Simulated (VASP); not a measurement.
All values below come from TPSS meta-GGA, VASP's PBE PAW potentials (set 64) (plane waves; VASP 6.6.1). For the first row: Run with 520 eV cut-off, 8×8×8 Γ-centred mesh, first-order Methfessel-Paxton smearing of 0.10 eV, potentials Cu Au.

```csv
system,energy (eV/atom)
Cu₃Au (L1_2),-9.6470
Cu (fcc),-11.6360
Au (fcc),-3.5358
```

The references are the elements' solids at the same level; no temperature or zero-point terms are added.  Spin-orbit coupling is left out; its shift of gold's energy largely cancels between the alloy and the elements.

### Question
What is the formation energy per atom of Cu$_{3}$Au?

### Answer
The references average (3×(-11.6360) + 1×(-3.5358))/4 = -9.6110 eV, so the formation energy is -9.6470 − (-9.6110) = -0.036 eV/atom. Measured: -0.074 eV/atom at 320 K (as given by Niraj K. Nepal et al., Physical Review B (2019), arXiv:1905.09348).
